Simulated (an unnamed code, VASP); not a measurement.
## InPt3C: VASP beside the unnamed code

One calculation is typed for both programs; each brings its own data sets. How far apart do they land? The cell is taken from a series of runs on this material, whose earlier steps may have relaxed, scaled, displaced or heated it; both programs get it as it stands.

Program: the unnamed code. Level of theory: plane waves, with VASP 6.6.1 beside it; PBEsol. Results are calculated unless marked as measured.

## 1. Starting point

Symmetry: Cmme, No. 67, orthorhombic system. Conventional cell: a = 8.396 Å, b = 8.396 Å, c = 4.198 Å, α = 90.00°, β = 90.00°, γ = 90.00°. In has 10 Pt at 2.67 to 2.97 Å nearest. Nearest to Pt lie 2 C at 2.10 Å and 4 In at 2.97 Å and 8 Pt at 2.97 to 3.00 Å. Pt has 2 C at 2.15 Å and 2 Pt at 2.67 Å and 2 In at 2.67 Å nearest. Nearest to Pt lie 2 C at 2.10 Å and 6 Pt at 2.67 to 2.97 Å and 4 In at 2.97 Å. C has 6 Pt at 2.10 to 2.15 Å nearest. Farther neighbours are not listed.

Coordinates:

```xyz
10
Lattice="-4.1978 0.0000 0.0000 0.0000 -4.1978 -4.1978 0.0000 -4.1978 4.1978" Properties=species:S:1:pos:R:3 pbc="T T T"
In    0.0000   -4.1978    0.0000
In    0.0000    0.0000    0.0000
Pt   -2.0989   -4.1978   -2.0989
Pt   -2.0989   -4.1978    2.0989
Pt   -2.5489   -6.2966    0.0000
Pt   -1.6489   -2.0989    0.0000
Pt    0.0000   -2.0989    2.0989
Pt    0.0000   -2.0989   -2.0989
C    -2.0989   -2.0989    2.0989
C    -2.0989   -2.0989   -2.0989
```

## 2. VASP: single point, PBEsol, pair 1

A single point takes one fixed geometry, so differences don't come from the geometry; what else differs is listed under the comparison.

Lines of VASP's logs that name or quote its potential files are left out.

File INCAR:

```
SYSTEM = InPt3C
PREC = Accurate
ENCUT = 600
EDIFF = 1E-06
NELM = 120
ISMEAR = 1
SIGMA = 0.2
LREAL = .FALSE.
ALGO = Normal
GGA = PS
NBANDS = 58
LASPH = .TRUE.
LORBIT = 11
LWAVE = .FALSE.
LCHARG = .FALSE.
ISIF = 2
GGA_COMPAT = .FALSE.
KPAR = 2
```

File POSCAR:

```
InPt3C
1.0
   -4.1977651068      0.0000000000      0.0000000000
    0.0000000000     -4.1977651068     -4.1977651068
    0.0000000000     -4.1977651068      4.1977651068
In Pt C
2 6 2
Direct
    0.0000000000      0.5000000000      0.5000000000
    0.0000000000      0.0000000000      0.0000000000
    0.5000000000      0.7500000000      0.2500000000
    0.5000000000      0.2500000000      0.7500000000
    0.6071999001      0.7500000000      0.7500000000
    0.3928000999      0.2500000000      0.2500000000
    0.0000000000      0.0000000000      0.5000000000
    0.0000000000      0.5000000000      0.0000000000
    0.5000000000      0.0000000000      0.5000000000
    0.5000000000      0.5000000000      0.0000000000
```

File KPOINTS:

```
Automatic mesh
0
Gamma
8 6 6
0 0 0
```

The projector-augmented-wave data sets are In_d, Pt and C (PBE family, release 64).

Started as:

```
$ mpirun -np 2 vasp_std
```

Numbers of over 12 decimals in the logs are rounded to 6 here.

The log of the run:

```text
[banner, memory and clock lines left out]
running    2 mpi-ranks, on    1 nodes
 distrk:  each k-point on    1 cores,    2 groups
 distr:  one band on    1 cores,    1 groups

 POSCAR found type information on POSCAR InPtC
 POSCAR found :  3 types and      10 ions
|                                                                             |
|               ----> ADVICE to this user running VASP <----                  |
|                                                                             |
|     You enforced a specific xc type in the INCAR file but a different       |
|     [... a line on the potential file left out ...]
|     I HOPE YOU KNOW WHAT YOU ARE DOING!                                     |
|                                                                             |

 LDA part: xc-table for (Slater+PW92), standard interpolation
 POSCAR, INCAR and KPOINTS ok, starting setup
 FFT: planning ... GRIDC
 FFT: planning ... GRID_SOFT
 FFT: planning ... GRID
 WAVECAR not read
 entering main loop
       N       E                     dE             d eps       ncg     rms          rms(c)
DAV:   1     0.109340276619E+04    0.10934E+04   -0.46737E+04  7654   0.215E+03
DAV:   2     0.997441350811E+02   -0.99366E+03   -0.94539E+03  7998   0.559E+02
DAV:   3    -0.554973997021E+02   -0.15524E+03   -0.14055E+03  8128   0.191E+02
DAV:   4    -0.689232562400E+02   -0.13426E+02   -0.12801E+02 10312   0.549E+01
DAV:   5    -0.694094329424E+02   -0.48618E+00   -0.48312E+00  9944   0.102E+01    0.398E+01
DAV:   6    -0.652926715755E+02    0.41168E+01   -0.16847E+01  9588   0.220E+01    0.182E+01
DAV:   7    -0.650294405640E+02    0.26323E+00   -0.25025E+00  8968   0.947E+00    0.103E+01
DAV:   8    -0.649769292937E+02    0.52511E-01   -0.49682E-01 10356   0.453E+00    0.218E+00
DAV:   9    -0.649407539889E+02    0.36175E-01   -0.14155E-01  8588   0.282E+00    0.929E-01
DAV:  10    -0.649380950055E+02    0.26590E-02   -0.38502E-02 10350   0.125E+00    0.409E-01
DAV:  11    -0.649370460432E+02    0.10490E-02   -0.41489E-03  8978   0.360E-01    0.193E-01
DAV:  12    -0.649369596149E+02    0.86428E-04   -0.12885E-03  9548   0.148E-01    0.622E-02
DAV:  13    -0.649369463839E+02    0.13231E-04   -0.16124E-04  9662   0.954E-02    0.270E-02
DAV:  14    -0.649369404082E+02    0.59757E-05   -0.20081E-05 10540   0.352E-02    0.134E-02
DAV:  15    -0.649369391630E+02    0.12452E-05   -0.44987E-06  6960   0.116E-02    0.368E-03
DAV:  16    -0.649369389270E+02    0.23605E-06   -0.83052E-07  4162   0.598E-03
   1 F= -.64936939E+02 E0= -.64937671E+02  d E =0.219641E-02
```

Hardware: 2 MPI ranks of Intel Xeon Platinum 8488C (Sapphire Rapids), shared host.

OUTCAR, selected parts (step 2):

```text
ion  position               nearest neighbor table
   1  0.000  0.500  0.500-   5 2.67   6 2.67   3 2.97   4 2.97   7 2.97   8 2.97   8 2.97   7 2.97
                             3 2.97   4 2.97   5 3.30   6 3.30
   2  0.000  0.000  0.000-   5 2.67   6 2.67   3 2.97   4 2.97   7 2.97   8 2.97   7 2.97   8 2.97
                             3 2.97   4 2.97   5 3.30   6 3.30
   3  0.500  0.750  0.250-   9 2.10  10 2.10   7 2.97   8 2.97   1 2.97   2 2.97   1 2.97   2 2.97
                             7 2.97   8 2.97   5 3.00   6 3.00   5 3.00   6 3.00
   4  0.500  0.250  0.750-   9 2.10  10 2.10   7 2.97   8 2.97   1 2.97   2 2.97   1 2.97   2 2.97
                             7 2.97   8 2.97   5 3.00   6 3.00   6 3.00   5 3.00
   5  0.607  0.750  0.750-   9 2.15  10 2.15   7 2.67   8 2.67   1 2.67   2 2.67   3 3.00   4 3.00
                             3 3.00   4 3.00   1 3.30   2 3.30   7 3.30   8 3.30
   6  0.393  0.250  0.250-   9 2.15  10 2.15   7 2.67   8 2.67   1 2.67   2 2.67   3 3.00   4 3.00
                             4 3.00   3 3.00   7 3.30   8 3.30   1 3.30   2 3.30
   7  0.000  0.000  0.500-   9 2.10   9 2.10   5 2.67   6 2.67   1 2.97   2 2.97   3 2.97   2 2.97
                             1 2.97   3 2.97   4 2.97   4 2.97   6 3.30   5 3.30
   8  0.000  0.500  0.000-  10 2.10  10 2.10   5 2.67   6 2.67   1 2.97   2 2.97   3 2.97   1 2.97
                             2 2.97   3 2.97   4 2.97   4 2.97   6 3.30   5 3.30
   9  0.500  0.000  0.500-   3 2.10   4 2.10   7 2.10   7 2.10   5 2.15   6 2.15
  10  0.500  0.500  0.000-   3 2.10   4 2.10   8 2.10   8 2.10   5 2.15   6 2.15

  LATTYP: Found a simple tetragonal cell.
 ALAT       =     5.9365363457
 C/A-ratio  =     0.7071067812

 Subroutine GETGRP returns: Found  8 space group operations
 (whereof  4 operations were pure point group operations)

The static configuration has the point symmetry C_2h.
 The point group associated with its full space group is D_2h.

 Found     65 irreducible k-points:

   k-points           NKPTS =     65   k-points in BZ     NKDIM =     65   number of bands    NBANDS=     58

   dimension x,y,z NGX =    36 NGY =   48 NGZ =   48
   dimension x,y,z NGXF=    72 NGYF=   96 NGZF=   96

   ENCUT  =  600.0 eV  44.10 Ry    6.64 a.u.   8.38 11.86 11.86*2*pi/ulx,y,z

   NELECT =      94.0000    total number of electrons

 k-points in reciprocal lattice and weights: Automatic mesh
   0.00000000  0.00000000  0.00000000       0.003
   0.12500000  0.00000000  0.00000000       0.007
   0.25000000  0.00000000  0.00000000       0.007
   0.37500000  0.00000000  0.00000000       0.007
   0.50000000  0.00000000  0.00000000       0.003
   0.00000000  0.16666667  0.00000000       0.014
   0.12500000  0.16666667  0.00000000       0.028
   0.25000000  0.16666667  0.00000000       0.028
   0.37500000  0.16666667  0.00000000       0.028
[...]
0.37500000  0.50000000  0.50000000       0.007
   0.50000000  0.50000000  0.50000000       0.003

 average (electrostatic) potential at core
       1 -90.7911       2 -90.7911       3 -63.4061       4 -63.4061       5 -63.6787
       6 -63.6787       7 -63.5009       8 -63.5009       9 -45.9105      10 -45.9105

 E-fermi :  10.6427

 k-point     1 :       0.0000    0.0000    0.0000
  band No.  band energies     occupation
    ...
     44       9.5053      2.00000
     45       9.5624      2.00000
     46       9.8074      2.00000
     47       9.8945      2.00000
     48      10.0311      2.00013
     49      10.8626     -0.06522
     50      12.5358     -0.00000
     51      12.8738     -0.00000
     52      12.9708     -0.00000
     53      13.0805     -0.00000
    ...

 k-point     2 :       0.1250    0.0000    0.0000
  band No.  band energies     occupation
    ...
     44       9.5577      2.00000
     45       9.6411      2.00000
     46       9.9145      2.00000
     47       9.9278      2.00001
     48      10.0427      2.00019
     49      11.1880     -0.00079
     50      12.1429     -0.00000
     51      12.7683     -0.00000
     52      13.2683     -0.00000
     53      13.5928     -0.00000
    ...

 k-point     3 :       0.2500    0.0000    0.0000
  band No.  band energies     occupation
    ...
     44       9.5475      2.00000
     45       9.8899      2.00000
     46       9.9381      2.00001
     47      10.1405      2.00220
     48      10.2229      2.01146
     49      11.8953     -0.00000
     50      11.9186     -0.00000
     51      12.8887     -0.00000
     52      13.1332     -0.00000
     53      13.2183     -0.00000
    ...

  Total        4.7891693      3.1898217      1.1807103      0.0000000      0.0000000      0.0000000
  in kB       51.8664322     34.5455881     12.7870253      0.0000000      0.0000000      0.0000000
  external PRESSURE =      33.0663485 kB  Pullay stress =       0.0000000 kB

  energy-cutoff  :      600.00
  volume of cell :      147.94
      direct lattice vectors                 reciprocal lattice vectors
    -4.197765107  0.000000000  0.000000000    -0.238222000  0.000000000  0.000000000
     0.000000000 -4.197765107 -4.197765107     0.000000000 -0.119111000 -0.119111000
     0.000000000 -4.197765107  4.197765107     0.000000000 -0.119111000  0.119111000

 POSITION                                       TOTAL-FORCE (eV/Angst)
 -----------------------------------------------------------------------------------
      0.00000     -4.19777      0.00000         0.000000      0.000000      0.000000
      0.00000      0.00000      0.00000         0.000000      0.000000      0.000000
     -2.09888     -4.19777     -2.09888         0.000000      0.000000     -0.000000
     -2.09888     -4.19777      2.09888        -0.000000      0.000000     -0.000000
     -2.54888     -6.29665      0.00000         0.957888     -0.000000      0.000000
     -1.64888     -2.09888      0.00000        -0.957888     -0.000000      0.000000
      0.00000     -2.09888      2.09888         0.000000      0.000000     -0.000000
      0.00000     -2.09888     -2.09888         0.000000      0.000000      0.000000
     -2.09888     -2.09888      2.09888         0.000000      0.000000      0.000000
     -2.09888     -2.09888     -2.09888         0.000000      0.000000      0.000000
 -----------------------------------------------------------------------------------
    total drift:                               -0.000000     -0.000000      0.000000

  FREE ENERGIE OF THE ION-ELECTRON SYSTEM (eV)
  ---------------------------------------------------
  free  energy   TOTEN  =       -64.9369389270 eV

  energy  without entropy=      -64.9391353341  energy(sigma->0) =      -64.93767106

 total charge
# of ion       s       p       d       tot
------------------------------------------
    1        0.777   0.690   9.928  11.395
    2        0.777   0.690   9.928  11.395
    3        0.590   0.582   8.232   9.404
    4        0.590   0.582   8.232   9.404
    5        0.616   0.623   8.231   9.470
    6        0.616   0.623   8.231   9.470
    7        0.632   0.636   8.225   9.493
    8        0.632   0.636   8.225   9.493
    9        0.832   1.469   0.000   2.300
   10        0.832   1.469   0.000   2.300
--------------------------------------------------
tot          6.893   8.001  69.231  84.124

[... 3 further parts left out ...]
```

The run ends at a pressure of 3.31 GPa, with forces up to 0.96 eV/Å.

## 3. The unnamed code: single point, PBEsol, pair 1

The unnamed code runs on its PAW soft_1 files.

The same cell, functional, mesh and smearing now go to the unnamed code, which takes its cutoff from its data sets.

File input.yaml:

```yaml
crystal:
  lattice:
    - [-4.1977651068, 0.0, 0.0]
    - [0.0, -4.1977651068, -4.1977651068]
    - [0.0, -4.1977651068, 4.1977651068]
  atoms:
    - { symbol: In, position: [0.0, 0.5, 0.5] }
    - { symbol: In, position: [0.0, 1.0, 1.0] }
    - { symbol: Pt, position: [0.5, 0.75, 0.25] }
    - { symbol: Pt, position: [0.5, 0.25, 0.75] }
    - { symbol: Pt, position: [0.6071999001, 0.75, 0.75] }
    - { symbol: Pt, position: [0.3928000999, 0.25, 0.25] }
    - { symbol: Pt, position: [1.0, 0.0, 0.5] }
    - { symbol: Pt, position: [1.0, 0.5, 0.0] }
    - { symbol: C, position: [0.5, 0.0, 0.5] }
    - { symbol: C, position: [0.5, 0.5, 0.0] }
kpoints:
  mp_grid: { grid: [8, 6, 6] }
hamiltonian:
  xc: pbesol
  pseudopotentials: { kind: paw, paw: { folder: soft_1 }, xc_functional: pbe }
scf:
  occupations: { method: methfessel_paxton, width: 0.2 }
output:
  forces: true
  stress: true
  eigenvalues: true
```

Started as:

```
$ dft run input.yaml --threads 4 --pin off --max-ram 10240MiB --backend cpu --events-out ev --progress --plain --runs-dir out
```

The log of the run:

```text
Engine: dft, aarch64-unknown-linux-gnu
Pseudopotentials: kind: paw
Pseudopotential: In, paw, valence charge 13, recommended cutoff 420 eV (normal), soft_1/In.paw
Pseudopotential: Pt, paw, valence charge 18, recommended cutoff 420 eV (normal), soft_1/Pt.paw
Pseudopotential: C, paw, valence charge 4, recommended cutoff 420 eV (normal), soft_1/C.paw
Functional definition: PBEsol
  exchange = pbesol_x
  correlation = pbesol_c
Crystal: 10 atoms, lattice volume = 147.940 Å³
Basis set: ecut = 420 eV, 2871 PW (Γ), exchange–correlation on 60×80×80 points (8 copies of the dense FFT grid, shifted against one another)
Bands: 86, of which v1, the nominal top of the filled ones, is band 71 counted from 1 (70 counted from 0)
Symmetry: 8 space group operations
Space group: Cmme (ITA 67), of the structure as read, at distance tolerance 5.3e-5 Å
k-points: 65 of 288
Non-local potential: In, projectors of the file, l = 0: 2, l = 1: 2, l = 2: 2, l = 3: 1
Non-local potential: Pt, projectors of the file, l = 0: 3, l = 1: 2, l = 2: 2, l = 3: 1
Non-local potential: C, projectors of the file, l = 0: 2, l = 1: 2, l = 2: 1
PAW form: soft (Blöchl's): semilocal exchange-correlation on the pseudo side does not see the compensation charge
PAW frozen core: In, regenerated for the run's functional, and the local potential with it (the file was generated under x = pbe(κ = 0.804, μ = 0.219515), c = pbe(β = 0.066725))
PAW frozen core: Pt, regenerated for the run's functional, and the local potential with it (the file was generated under x = pbe(κ = 0.804, μ = 0.219515), c = pbe(β = 0.066725))
PAW frozen core: C, regenerated for the run's functional, and the local potential with it (the file was generated under x = pbe(κ = 0.804, μ = 0.219515), c = pbe(β = 0.066725))
PAW one-centre angular grid: In, 590 points (default); XC on 64 Gauss nodes
PAW one-centre angular grid: Pt, 590 points (default); XC on 64 Gauss nodes
PAW one-centre angular grid: C, 110 points (default); XC on 64 Gauss nodes
Initial density: superposition of atomic densities (chi_scale 0.1, normalization cell, long waves kept (reshape's long-wave potential 0.00 eV rms))
Initial wavefunctions: pseudopotential atomic-orbital guess
Functional: x = pbesol(κ = 0.804, μ = 0.123457), c = pbesol(β = 0.046)
SCF iter   1: F=—  HF=-85859.943345 eV  |F-HF|=—  |Δ(HF+E_count)|=         —  Δρ=1.10e-1  dr2=2.20e1  ethr=3.10e-3  ⟨swp⟩=5.2  Hψ=18385  notcnv=0
preconditioner: auto → Kerker (q_TF=auto, 2.710 Å⁻¹)  [metal: Δε(μ)=0.003 eV  Ē_g=10.924 eV  σ=0.200 eV  W_gap=0.01  n_scr=46 (ndim 8)  ℏωp=29.6 eV  f_vac=0.000  D(μ)=7.54/eV (n_scr^D=68)]
SCF iter   2: F=—  HF=-85855.940407 eV  |F-HF|=—  |Δ(HF+E_count)|=    4.00e0  S|Δr|=    0.00e0  Δρ=5.44e-2  dr2=5.67e0  ethr=3.10e-3  ⟨swp⟩=2.0  Hψ=8877  notcnv=0  defer=323
SCF iter   3: F=—  HF=-85854.555115 eV  |F-HF|=—  |Δ(HF+E_count)|=    1.39e0  S|Δr|=    0.00e0  Δρ=8.09e-3  dr2=1.13e-1  ethr=3.10e-3  ⟨swp⟩=2.0  Hψ=8273  notcnv=0  defer=323
SCF iter   4: F=—  HF=-85854.529106 eV  |F-HF|=—  |Δ(HF+E_count)|=   2.60e-2  S|Δr|=    0.00e0  Δρ=1.56e-3  dr2=5.50e-3  ethr=7.95e-5  ⟨swp⟩=1.7  Hψ=8539  notcnv=0  defer=323
SCF iter   5: F=—  HF=-85854.527900 eV  |F-HF|=—  |Δ(HF+E_count)|=   1.21e-3  S|Δr|=    0.00e0  Δρ=5.16e-4  dr2=8.91e-4  ethr=3.87e-6  ⟨swp⟩=2.3  Hψ=7035  notcnv=0  defer=323
SCF iter   6: F=—  HF=-85854.527652 eV  |F-HF|=—  |Δ(HF+E_count)|=   2.48e-4  S|Δr|=    0.00e0  Δρ=1.34e-4  dr2=3.69e-5  ethr=6.28e-7  ⟨swp⟩=2.0  Hψ=7382  notcnv=0  defer=323
SCF iter   7: F=—  HF=-85854.527566 eV  |F-HF|=—  |Δ(HF+E_count)|=   8.65e-5  S|Δr|=    0.00e0  Δρ=3.53e-5  dr2=1.93e-6  ethr=2.60e-8  ⟨swp⟩=2.0  Hψ=8067  notcnv=0  defer=323
SCF iter   8: F=-85854.527565 eV  HF=-85854.527565 eV  |F-HF|=4.21e-8  |Δ(HF+E_count)|=   4.84e-7  S|Δr|=    0.00e0  Δρ=9.45e-6  dr2=9.04e-8  ethr=7.04e-11  ⟨swp⟩=9.1  Hψ=25538  notcnv=0
SCF 1 converged in 8 iterations: F = -85854.527565 eV  dr2 = 9.04e-8
  greatest PAW one-centre occupation: 1.000 electrons in one spin orbital (limit 2), on the Pt atom at site 7 (counted from 0), in its partial waves of l = 0
SCF converged after 8 iterations
Stability not checked: this state was not tested for a lower state beside it, because cold or Methfessel-Paxton smearing, or corrected tetrahedra, fill the levels in a way that the test cannot read (fill_not_monotonic; see scf.lower_state_search)
Free energy (F): -85854.527565 eV
Harris-Foulkes:  -85854.527565 eV  (|F-HF|=4.21e-8)
Internal energy: -85854.529693 eV  (E = F + TS)
E sigma→0 (E₀):  -85854.528097 eV
Entropy (-TS):   0.002128 eV (0.213 meV/atom)
Fermi energy:    19.328680 eV
--- Per-component energies (eV) ---
  E_band       = -993.655666
  E_kinetic    = 4204.703117
  E_local      = -12082.450970  (includes V_loc(G=0)·N_el)
  E_nonlocal   = 1950.748310
  E_hartree    = 4675.976881
  E_xc         = -1764.196455
  E_vxc        = -1922.424025  (∫ρ·V_xc dr)
  E_paw        = -64548.212854  (= ΣΔE_a)
  E_vpaw       = -2496.192435  (= ΣTr[D̂ρ^β])
  E_aug_tail   = 0.006903  (compensation charges beyond the density's cutoff)
  E_ewald      = -18293.340821
  E_core_change = 2.236195  (= ΣΔE_core)
  E_smearing   = 0.002128  (= −TS)
  E_closure    = -0.000000  (closes the sum)
  Σ components = -85854.527565   (vs F -85854.527565, Δ=0.00e0)
--- Forces (eV/Å), atoms counted from 1 ---
  atom   1  In     0.00000000     0.00000000     0.00000000
  atom   2  In     0.00000000     0.00000000     0.00000000
  atom   3  Pt     0.00000000     0.00000000    -0.00000000
  atom   4  Pt     0.00000000     0.00000000     0.00000000
  atom   5  Pt     0.96366739     0.00000000     0.00000000
  atom   6  Pt    -0.96366739     0.00000000     0.00000000
  atom   7  Pt    -0.00000000     0.00000000     0.00000000
  atom   8  Pt    -0.00000000     0.00000000     0.00000000
  atom   9  C      0.00000000     0.00000000    -0.00000000
  atom  10  C      0.00000000     0.00000000     0.00000000
  max |Σ_I F_I| component: 7.53e-29 eV/Å
--- Stress (GPa, compression-positive) ---
        4.992885       0.000000       0.000000
        0.000000       3.246457       0.000000
        0.000000       0.000000       1.146164
  P = ⅓ Tr σ = 3.1285 GPa (31.285 kbar)
--- Band table (eV; the first three rows and the last of 65) ---
  k-point 0: bands = [... 67 lower, 18.1763, 18.2472, 18.4918, 18.5750, 18.7158, 19.5559, 21.2180, 21.5538, ... 11 higher]
  k-point 1: bands = [... 67 lower, 18.1037, 18.3791, 18.5100, 18.6924, 18.9548, 19.5550, 20.8813, 21.4650, ... 11 higher]
  k-point 2: bands = [... 67 lower, 17.9664, 18.6079, 18.6174, 18.9228, 19.4844, 19.5063, 20.3976, 21.6328, ... 11 higher]
  k-point 64: bands = [... 67 lower, 18.0366, 18.3685, 18.5622, 18.9580, 18.9597, 20.0725, 21.0999, 21.7100, ... 11 higher]
```

Run time: 14 s. Hardware: 4 threads of Arm Neoverse V1, shared host; peak memory 0.94 GiB.

The column dr2 measures how far the density is from self-consistency, as an energy; F and HF (Harris–Foulkes) agree once it is small.

The run ends at a pressure of 3.13 GPa, with forces up to 0.96 eV/Å.

## 4. Side by side

Known differences besides the potentials themselves: the data sets hold 142 valence electrons in the unnamed code (on its PAW soft_1 files) and 94 in VASP; the cutoff is 420 eV in the unnamed code and 600 eV in VASP; the unnamed code makes its cores anew for this functional, VASP keeps those of its PBE data sets. Total energies have different zeros and are not compared.

Compared:

```
      quantity  unnamed  VASP  difference
pressure (GPa)    3.13  3.31       -0.18
```

Forces (eV/Å; atoms numbered as in POSCAR):

```
atom       unnamed x, y, z          VASP x, y, z
 In1   0.000, 0.000, 0.000   0.000, 0.000, 0.000
 In2   0.000, 0.000, 0.000   0.000, 0.000, 0.000
 Pt3   0.000, 0.000, 0.000   0.000, 0.000, 0.000
 Pt4   0.000, 0.000, 0.000   0.000, 0.000, 0.000
 Pt5   0.964, 0.000, 0.000   0.958, 0.000, 0.000
 Pt6  -0.964, 0.000, 0.000  -0.958, 0.000, 0.000
 Pt7   0.000, 0.000, 0.000   0.000, 0.000, 0.000
 Pt8   0.000, 0.000, 0.000   0.000, 0.000, 0.000
  C9   0.000, 0.000, 0.000   0.000, 0.000, 0.000
 C10   0.000, 0.000, 0.000   0.000, 0.000, 0.000
```

The forces differ by 1.5 meV/Å r.m.s., which is 0.6 % of the r.m.s. force of 0.247 eV/Å (both taken over all components).

(Part 1 of 2 ends here.)

[Lines on the potential files, build, host, timing and source positions are cut from VASP's logs without a mark.]

[Logs are printed without paths, hosts, clocks, repeated set-up lines and the standing remarks that a program may print on its own settings, such as how far it seeks lower states.]

[Hosts, paths, dates, database ids (printed as entryN), source tags and the programs' standing remarks are cut or masked in the printed files.]

[VASP runs that did not converge can be left out without a line of their own.]
